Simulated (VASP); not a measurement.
# YBRh3 (Pm-3m) in VASP: a series of runs

Runs on YBRh3. Level: PBEsol. Tasks: single point.

Program: VASP 6.6.1. These are calculated values, not measurements. Logs are shortened: lines on timing, memory, paths and dates and some standing lists are left out, and cuts for length are marked.

## 1. The cell of the first run

Symmetry: Pm-3m, No. 221, cubic system. Conventional cell: a = 4.201 Å, b = 4.201 Å, c = 4.201 Å, α = 90.00°, β = 90.00°, γ = 90.00°. Y (site symmetry m-3m) has 12 Rh at 2.97 Å and 8 B at 3.64 Å within 3.9 Å. B (site symmetry m-3m) has 6 Rh at 2.10 Å within 2.8 Å. Rh (site symmetry 4/mmm) has 2 B at 2.10 Å within 2.8 Å.

## 2. Single point, PBEsol

Contents of INCAR:

```
SYSTEM = YBRh3
ALGO = Normal ; EDIFF = 1E-7
ENCUT = 520 ; GGA = PS
ISIF = 2 ; ISMEAR = 1
LASPH = .True. ; LCHARG = .False.
LREAL = .False. ; LWAVE = .False.
NBANDS = 38 ; NELM = 80
PREC = Accurate ; SIGMA = 0.1
```

Contents of KPOINTS:

```
k-points
0
Gamma
  6 6 6
  0 0 0
```

Contents of POSCAR:

```
YBRh3
1.0
    4.2007899962      0.0000000000      0.0000000000
    0.0000000000      4.2007899962      0.0000000000
    0.0000000000      0.0000000000      4.2007899962
Y B Rh
1 1 3
Direct
    0.0000000000      0.0000000000      0.0000000000
    0.5000000000      0.5000000000      0.5000000000
    0.0000000000      0.5000000000      0.5000000000
    0.5000000000      0.0000000000      0.5000000000
    0.5000000000      0.5000000000      0.0000000000
```

Potentials or basis: VASP PAW PBE potentials, release 64 (Y_sv, B, Rh_pv).

Command:

```sh
> cat potpaw_PBE.64/Y_sv/POTCAR potpaw_PBE.64/B/POTCAR potpaw_PBE.64/Rh_pv/POTCAR > POTCAR
> mpirun -np 1 vasp_std > vasp.out
```

OUTCAR:

```text
SYSTEM = YBRh3
   EDIFF = 1E-7
   ENCUT = 520
   GGA = PS
   ISIF = 2
   ISMEAR = 1
   LASPH = .True.
   LREAL = .False.
   NELM = 80
   PREC = Accurate

 ion  position               nearest neighbor table
   1  0.000  0.000  0.000-   3 2.97   4 2.97   5 2.97   3 2.97   4 2.97   3 2.97   5 2.97   3 2.97
                             4 2.97   5 2.97   4 2.97   5 2.97
   2  0.500  0.500  0.500-   3 2.10   4 2.10   5 2.10   5 2.10   4 2.10   3 2.10
   3  0.000  0.500  0.500-   2 2.10   2 2.10   4 2.97   5 2.97   1 2.97   5 2.97   1 2.97   4 2.97
                             1 2.97   1 2.97   4 2.97   5 2.97   5 2.97   4 2.97
   4  0.500  0.000  0.500-   2 2.10   2 2.10   3 2.97   5 2.97   1 2.97   5 2.97   1 2.97   3 2.97
                             5 2.97   5 2.97   1 2.97   3 2.97   1 2.97   3 2.97
   5  0.500  0.500  0.000-   2 2.10   2 2.10   3 2.97   4 2.97   1 2.97   3 2.97   4 2.97   1 2.97
                             4 2.97   4 2.97   1 2.97   3 2.97   3 2.97   1 2.97

  LATTYP: Found a simple cubic cell.
 ALAT       =     4.2007899962

  Lattice vectors:

 A1 = (   4.2007899962,   0.0000000000,   0.0000000000)
 A2 = (   0.0000000000,   4.2007899962,   0.0000000000)
 A3 = (   0.0000000000,   0.0000000000,   4.2007899962)

Analysis of symmetry for initial positions (statically):
=====================================================================
 Subroutine PRICEL returns:
 Original cell was already a primitive cell.

 Routine SETGRP: Setting up the symmetry group for a
 simple cubic supercell.

 Subroutine GETGRP returns: Found 48 space group operations
 (whereof 48 operations were pure point group operations)
 out of a pool of 48 trial point group operations.

The static configuration has the point symmetry O_h .

Analysis of symmetry for dynamics (positions and initial velocities):
=====================================================================
 Subroutine PRICEL returns:
 Original cell was already a primitive cell.

 Routine SETGRP: Setting up the symmetry group for a
 simple cubic supercell.

 Subroutine GETGRP returns: Found 48 space group operations
 (whereof 48 operations were pure point group operations)
 out of a pool of 48 trial point group operations.

The dynamic configuration has the point symmetry O_h .

 Subroutine INISYM returns: Found 48 space group operations
 (whereof 48 operations are pure point group operations),
 and found     1 'primitive' translations

----------------------------------------------------------------------------------------

                                     Primitive cell

  volume of cell :      74.1298

  direct lattice vectors                    reciprocal lattice vectors
     4.200789996  0.000000000  0.000000000     0.238050462  0.000000000  0.000000000
     0.000000000  4.200789996  0.000000000     0.000000000  0.238050462  0.000000000
     0.000000000  0.000000000  4.200789996     0.000000000  0.000000000  0.238050462

  length of vectors
     4.200789996  4.200789996  4.200789996     0.238050462  0.238050462  0.238050462

  position of ions in fractional coordinates (direct lattice)
     0.000000000  0.000000000  0.000000000
     0.500000000  0.500000000  0.500000000
     0.000000000  0.500000000  0.500000000
     0.500000000  0.000000000  0.500000000
     0.500000000  0.500000000  0.000000000

  ion indices of the primitive-cell ions
   primitive index   ion index
                 1           1
                 2           2
                 3           3
                 4           4
                 5           5

----------------------------------------------------------------------------------------

 KPOINTS: k-points

Automatic generation of k-mesh.
 Grid dimensions read from file:
 generate k-points for:    6    6    6

 Generating k-lattice:

  Cartesian coordinates                     Fractional coordinates (reciprocal lattice)
     0.039675077  0.000000000  0.000000000     0.166666667  0.000000000  0.000000000
     0.000000000  0.039675077  0.000000000     0.000000000  0.166666667  0.000000000
     0.000000000  0.000000000  0.039675077     0.000000000  0.000000000  0.166666667

  Length of vectors
     0.039675077  0.039675077  0.039675077

  Shift w.r.t. Gamma in fractional coordinates (k-lattice)
     0.000000000  0.000000000  0.000000000

 Subroutine IBZKPT returns following result:
 ===========================================

 Found     20 irreducible k-points:

 Following reciprocal coordinates:
            Coordinates               Weight
  0.000000  0.000000  0.000000      1.000000
  0.166667  0.000000  0.000000      6.000000
  0.333333  0.000000  0.000000      6.000000
  0.500000  0.000000  0.000000      3.000000
  0.166667  0.166667  0.000000     12.000000
  0.333333  0.166667  0.000000     24.000000
[... 12 lines left out ...]
  0.500000  0.500000  0.333333      6.000000
  0.500000  0.500000  0.500000      1.000000
   k-points           NKPTS =     20   k-points in BZ     NKDIM =     20   number of bands    NBANDS=     38
   number of dos      NEDOS =    301   number of ions     NIONS =      5
   total plane-waves  NPLWV =  32768
   dimension x,y,z NGX =    32 NGY =   32 NGZ =   32
   dimension x,y,z NGXF=    64 NGYF=   64 NGZF=   64
   ions per type =               1   1   3
   NGX,Y,Z   is equivalent  to a cutoff of  12.66, 12.66, 12.66 a.u.
   NGXF,Y,Z  is equivalent  to a cutoff of  25.33, 25.33, 25.33 a.u.
 SYSTEM =  YBRh3
   PREC   = accura    normal or accurate (medium, high low for compatibility)
   ISTART =      0    job   : 0-new  1-cont  2-samecut
   ICHARG =      2    charge: 1-file 2-atom 10-const
   ISPIN  =      1    spin polarized calculation?
   LNONCOLLINEAR =      F non collinear calculations
   LSORBIT =      F    spin-orbit coupling
   LASPH  =      T    aspherical Exc in radial PAW
   ENCUT  =  520.0 eV  38.22 Ry    6.18 a.u.   7.81  7.81  7.81*2*pi/ulx,y,z
   NELM   =     80;   NELMIN=  2; NELMDL= -5     # of ELM steps
   EDIFF  = 0.1E-06   stopping-criterion for ELM
   LREAL  =      F    real-space projection
   EDIFFG = 0.1E-05   stopping-criterion for IOM
   NSW    =      0    number of steps for IOM
   IBRION =     -1    ionic relax: 0-MD 1-quasi-New 2-CG
   NFREE  =      0    steps in history (QN), initial steepest desc. (CG)
   ISIF   =      2    stress and relaxation
   ISYM   =      2    0-nonsym 1-usesym 2-fastsym
   POTIM  = 0.5000    time-step for ionic-motion
   TEBEG  =    0.0;   TEEND  =   0.0 temperature during run
   PSTRESS=    0.0 pullay stress
   NELECT =      59.0000    total number of electrons
   NUPDOWN=      -1.0000    fix difference up-down
   EMIN   =  10.00;   EMAX   =-10.00  energy-range for DOS
   EFERMI =   0.00;   METHOD = LEGACY
   ISMEAR =     1;   SIGMA  =   0.10  broadening in eV -4-tet -1-fermi 0-gaus
   EFERMI_NEDOS =   21; number of points for ismear=-14 and -15
   IALGO  =     38    algorithm
   IMIX   =      4    mixing-type and parameters
     AMIX     =   0.40;   BMIX     =  1.00
     AMIX_MAG =   1.60;   BMIX_MAG =  1.00
  volume/ion in A,a.u.               =      14.83       100.05
  Fermi-wavevector in a.u.,A,eV,Ry     =   1.517148  2.866993 31.317035  2.301737
  Thomas-Fermi vector in A             =   2.626442
   LORBIT       =      0    0 simple, 1 ext, 2 COOP (PROOUT), +10 PAW based schemes
   GGA     = PS    functional components
   LHFCALC =     F    Hartree Fock is set to
   AEXX    =    0.0000 exact exchange contribution
   IVDW    =     0    specifies the selected vdW correction
   LEPSILON=     F    determine dielectric tensor
   LRPA    =     F    only Hartree local field effects (RPA)
 non-spin polarized calculation
 Methfessel and Paxton  Order N= 1 SIGMA  =   0.10
  energy-cutoff  :      520.00
  volume of cell :       74.13
 maximum number of plane-waves:      2016
 NGX is ok and might be reduce to    32
   NGX = 15   NGY = 15   NGZ = 15

 number of electron      58.9999968 magnetization

 Free energy of the ion-electron system (eV)
  ---------------------------------------------------
  ext. energy  EPLUGINS =         0.00000000
  ---------------------------------------------------
  free energy    TOTEN  =       -42.10627954 eV

  energy without entropy =      -42.10518038  energy(sigma->0) =      -42.10591315

 E-fermi :   7.9767     XC(G=0): -12.7249

 val. band max:        7.9576644657   @ k =   0.5000   0.3333   0.3333
 cond. band min:       8.0481903879   @ k =   0.5000   0.3333   0.3333
 fundamental gap:      0.0905259222
 Fermi energy:         7.9766645251

 k-point     1 :       0.0000    0.0000    0.0000
  band No.  band energies     occupation
      1     -38.2917      2.00000
      2     -38.2917      2.00000
      3     -38.2917      2.00000
      4     -37.8149      2.00000
      5     -37.8149      2.00000
      6     -37.8149      2.00000
[... 30 lines left out ...]
     37      13.9780      0.00000
     38      15.5900      0.00000

 k-point     2 :       0.1667    0.0000    0.0000
  band No.  band energies     occupation
      1     -38.2893      2.00000
      2     -38.2893      2.00000
      3     -38.2869      2.00000
      4     -37.8212      2.00000
      5     -37.8157      2.00000
      6     -37.8157      2.00000
[... 30 lines left out ...]
     37      13.9120      0.00000
     38      15.1350      0.00000

 k-point     3 :       0.3333    0.0000    0.0000
  band No.  band energies     occupation
      1     -38.2844      2.00000
      2     -38.2844      2.00000
      3     -38.2770      2.00000
      4     -37.8341      2.00000
      5     -37.8185      2.00000
      6     -37.8185      2.00000
[... 30 lines left out ...]
     37      13.7942      0.00000
[... 617 lines left out ...]
 k-point    19 :       0.5000    0.5000    0.3333
  band No.  band energies     occupation
      1     -38.4285      2.00000
      2     -38.1999      2.00000
      3     -38.1842      2.00000
      4     -37.9009      2.00000
      5     -37.8893      2.00000
      6     -37.8893      2.00000
[... 30 lines left out ...]
     37      14.0180      0.00000
     38      15.2665      0.00000

 k-point    20 :       0.5000    0.5000    0.5000
  band No.  band energies     occupation
      1     -38.4435      2.00000
      2     -38.1842      2.00000
      3     -38.1842      2.00000
      4     -37.8999      2.00000
      5     -37.8999      2.00000
      6     -37.8999      2.00000
[... 30 lines left out ...]
     37      13.6044      0.00000
     38      15.6473      0.00000

------------------------ aborting loop because EDIFF is reached ----------------------------------------

  FORCE on cell =-STRESS in cart. coord.  units (eV):
  Direction    XX          YY          ZZ          XY          YZ          ZX
  --------------------------------------------------------------------------------------
  -------------------------------------------------------------------------------------
  Total       -3.1864204     -3.1864204     -3.1864204      0.0000000      0.0000000      0.0000000
  in kB      -68.8685178    -68.8685178    -68.8685178      0.0000000      0.0000000      0.0000000
  external PRESSURE =     -68.8685178 kB  Pullay stress =       0.0000000 kB

 VOLUME and BASIS-vectors are now :
 -----------------------------------------------------------------------------
  energy-cutoff  :      520.00
  volume of cell :       74.13
      direct lattice vectors                 reciprocal lattice vectors
     4.200789996  0.000000000  0.000000000     0.238050462  0.000000000  0.000000000
     0.000000000  4.200789996  0.000000000     0.000000000  0.238050462  0.000000000
     0.000000000  0.000000000  4.200789996     0.000000000  0.000000000  0.238050462

 POSITION                                       TOTAL-FORCE (eV/Angst)
 -----------------------------------------------------------------------------------
      0.00000      0.00000      0.00000         0.000000      0.000000      0.000000
      2.10039      2.10039      2.10039         0.000000      0.000000      0.000000
      0.00000      2.10039      2.10039         0.000000      0.000000      0.000000
      2.10039      0.00000      2.10039         0.000000      0.000000      0.000000
      2.10039      2.10039      0.00000         0.000000      0.000000      0.000000
 -----------------------------------------------------------------------------------
    total drift:                                0.000000     -0.000000     -0.000000

  FREE ENERGIE OF THE ION-ELECTRON SYSTEM (eV)
  ---------------------------------------------------
  free  energy   TOTEN  =       -42.1062795427 eV

  energy  without entropy=      -42.1051803777  energy(sigma->0) =      -42.10591315
```

It took 52 s on 1 thread of Intel Xeon Platinum 8259CL at 2.50GHz (Skylake/Cascade Lake), shared host; peak memory 0.21 GiB.

What came out:

| Property | Result |
| --- | --- |
| Free energy | -42.1063 eV |
| Pressure | -6.9 GPa |
| Band gap on the k mesh | zero (an odd number of electrons rules out a gap without spin polarisation) |

Levels at points of the mesh, in eV from the Fermi level:
| k point | band 26 | band 27 | band 28 | band 29 | band 30 | band 31 | band 32 | band 33 |
| --- | --- | --- | --- | --- | --- | --- | --- | --- |
| (0.00, 0.00, 0.00) | -0.61 | -0.61 | -0.61 | 0.31 | 0.31 | 0.31 | 0.31 | 3.75 |
| (0.50, 0.00, 0.00) | -1.28 | -1.08 | -1.08 | -0.67 | 0.31 | 1.89 | 1.89 | 3.26 |
| (0.50, 0.50, 0.00) | -2.11 | -1.31 | -1.07 | -0.79 | -0.47 | 1.55 | 1.55 | 3.19 |
| (0.50, 0.50, 0.50) | -1.16 | 0.15 | 0.15 | 0.15 | 1.54 | 1.54 | 1.54 | 2.22 |

Caveat: the cell stands under tension; the PAW data sets were made with another functional, which shifts forces and pressure a little.

## 3. Single point, PBEsol

This run uses another cell than the first one, of 15.21 Å³/atom.

Contents of INCAR:

```
SYSTEM = YBRh3
PREC = Accurate
ENCUT = 520
EDIFF = 1E-7
ISMEAR = 1
SIGMA = 0.1
LREAL = .FALSE.
LASPH = .TRUE.
NELM = 60
ALGO = Normal
ISIF = 2
LWAVE = .FALSE.
LCHARG = .FALSE.
GGA = PS
NBANDS = 38
```

Contents of KPOINTS:

```
regular mesh
0
G
  6 6 6
  0 0 0
```

Changes to POSCAR since step 2:

```diff
@@ -2,5 +2,5 @@
 1.0
-    4.2007899962      0.0000000000      0.0000000000
-    0.0000000000      4.2007899962      0.0000000000
-    0.0000000000      0.0000000000      4.2007899962
+    4.2368500432      0.0000000000      0.0000000000
+    0.0000000000      4.2368500432      0.0000000000
+    0.0000000000      0.0000000000      4.2368500432
 Y B Rh
```

Potentials or basis: VASP PAW PBE potentials, release 64 (Y_sv, B, Rh_pv).

Command:

```sh
> cat potpaw_PBE.64/Y_sv/POTCAR potpaw_PBE.64/B/POTCAR potpaw_PBE.64/Rh_pv/POTCAR > POTCAR
> mpirun -np 1 vasp_std > vasp.out
```

Run time: 59 s. Hardware: 1 thread of Intel Xeon Platinum 8259CL at 2.50GHz (Skylake/Cascade Lake), shared host; peak memory 0.22 GiB.

The run converged. Its results:

| Property | Result |
| --- | --- |
| Free energy | -41.9993 eV |
| Pressure | -11.0 GPa |
| Band gap on the k mesh | zero (an odd number of electrons rules out a gap without spin polarisation) |

Levels at points of the mesh, in eV from the Fermi level:
```
           k point  band 27  band 28  band 29  band 30  band 31  band 32
(0.00, 0.00, 0.00)    -0.58    -0.58     0.29     0.29     0.29     0.30
(0.50, 0.00, 0.00)    -1.04    -1.04    -0.64     0.30     1.85     1.85
(0.50, 0.50, 0.00)    -1.25    -1.02    -0.76    -0.42     1.49     1.49
(0.50, 0.50, 0.50)     0.15     0.15     0.15     1.50     1.50     1.50
```

Caveat: the cell stands under tension; the PAW data sets were made with another functional, which shifts forces and pressure a little.

## 4. Single point, PBEsol

This run uses another cell than the first one, of 15.60 Å³/atom.

Contents of INCAR:

```
ALGO = Normal
EDIFF = 1E-6
ENCUT = 520
GGA = PS
ISIF = 2
ISMEAR = 1
LASPH = T
LCHARG = T
LELF = T
LREAL = F
LVHAR = T
LWAVE = F
NBANDS = 38
NELM = 60
PREC = Accurate
SIGMA = 0.1
```

Contents of KPOINTS:

```
k-points
0
Gamma
  6 6 6
```

Changes to POSCAR since step 3:

```diff
@@ -2,5 +2,5 @@
 1.0
-    4.2368500432      0.0000000000      0.0000000000
-    0.0000000000      4.2368500432      0.0000000000
-    0.0000000000      0.0000000000      4.2368500432
+    4.2723065037      0.0000000000      0.0000000000
+    0.0000000000      4.2723065037      0.0000000000
+    0.0000000000      0.0000000000      4.2723065037
 Y B Rh
```

Command:

```sh
> cat potpaw_PBE.64/Y_sv/POTCAR potpaw_PBE.64/B/POTCAR potpaw_PBE.64/Rh_pv/POTCAR > POTCAR
> mpirun -np 1 vasp_std > vasp.out
```

Run time: 50 s. Hardware: 1 thread of Intel Xeon Platinum 8259CL at 2.50GHz (Skylake/Cascade Lake), shared host; peak memory 0.22 GiB.

The run converged. Its results:

* Free energy: -41.8465 eV
* Pressure: -14.4 GPa
* Band gap on the k mesh: zero (an odd number of electrons rules out a gap without spin polarisation)

Levels at points of the mesh, in eV from the Fermi level:
```csv
k point,band 25,band 26,band 27,band 28,band 29,band 30,band 31,band 32,band 33,band 34
"(0.00, 0.00, 0.00)",-1.11,-0.54,-0.54,-0.54,0.28,0.28,0.28,0.28,3.56,3.56
"(0.50, 0.00, 0.00)",-1.32,-1.19,-1.00,-1.00,-0.62,0.28,1.82,1.82,3.14,3.69
"(0.50, 0.50, 0.00)",-1.98,-1.96,-1.20,-0.98,-0.73,-0.38,1.43,1.43,3.10,3.10
"(0.50, 0.50, 0.50)",-1.07,-1.07,0.14,0.14,0.14,1.47,1.47,1.47,2.08,2.08
```

Caveat: the cell stands under tension; the PAW data sets were made with another functional, which shifts forces and pressure a little.

## 5. Summary

| cell | gap on the mesh (eV) | pressure (GPa) |
| --- | --- | --- |
| a = 4.201 Å, 5 atoms | none | -6.9 |
| a = 4.237 Å, 5 atoms | none | -11.0 |
| a = 4.272 Å, 5 atoms | none | -14.4 |

Alike in all rows: task single point; level PBEsol; potentials or basis VASP PAW PBE potentials, release 64 (Y_sv, B, Rh_pv); no spin polarisation; k mesh 6 × 6 × 6; cutoff (eV) 520; smearing methfessel-paxton 0.1 eV.

Caveats: the cell stands under tension; the PAW data sets were made with another functional, which shifts forces and pressure a little.

Total energies depend on the potentials used, so only differences within one code and one set of settings carry meaning.

The gap in the log of VASP goes by the Fermi energy; the results here count the filled bands.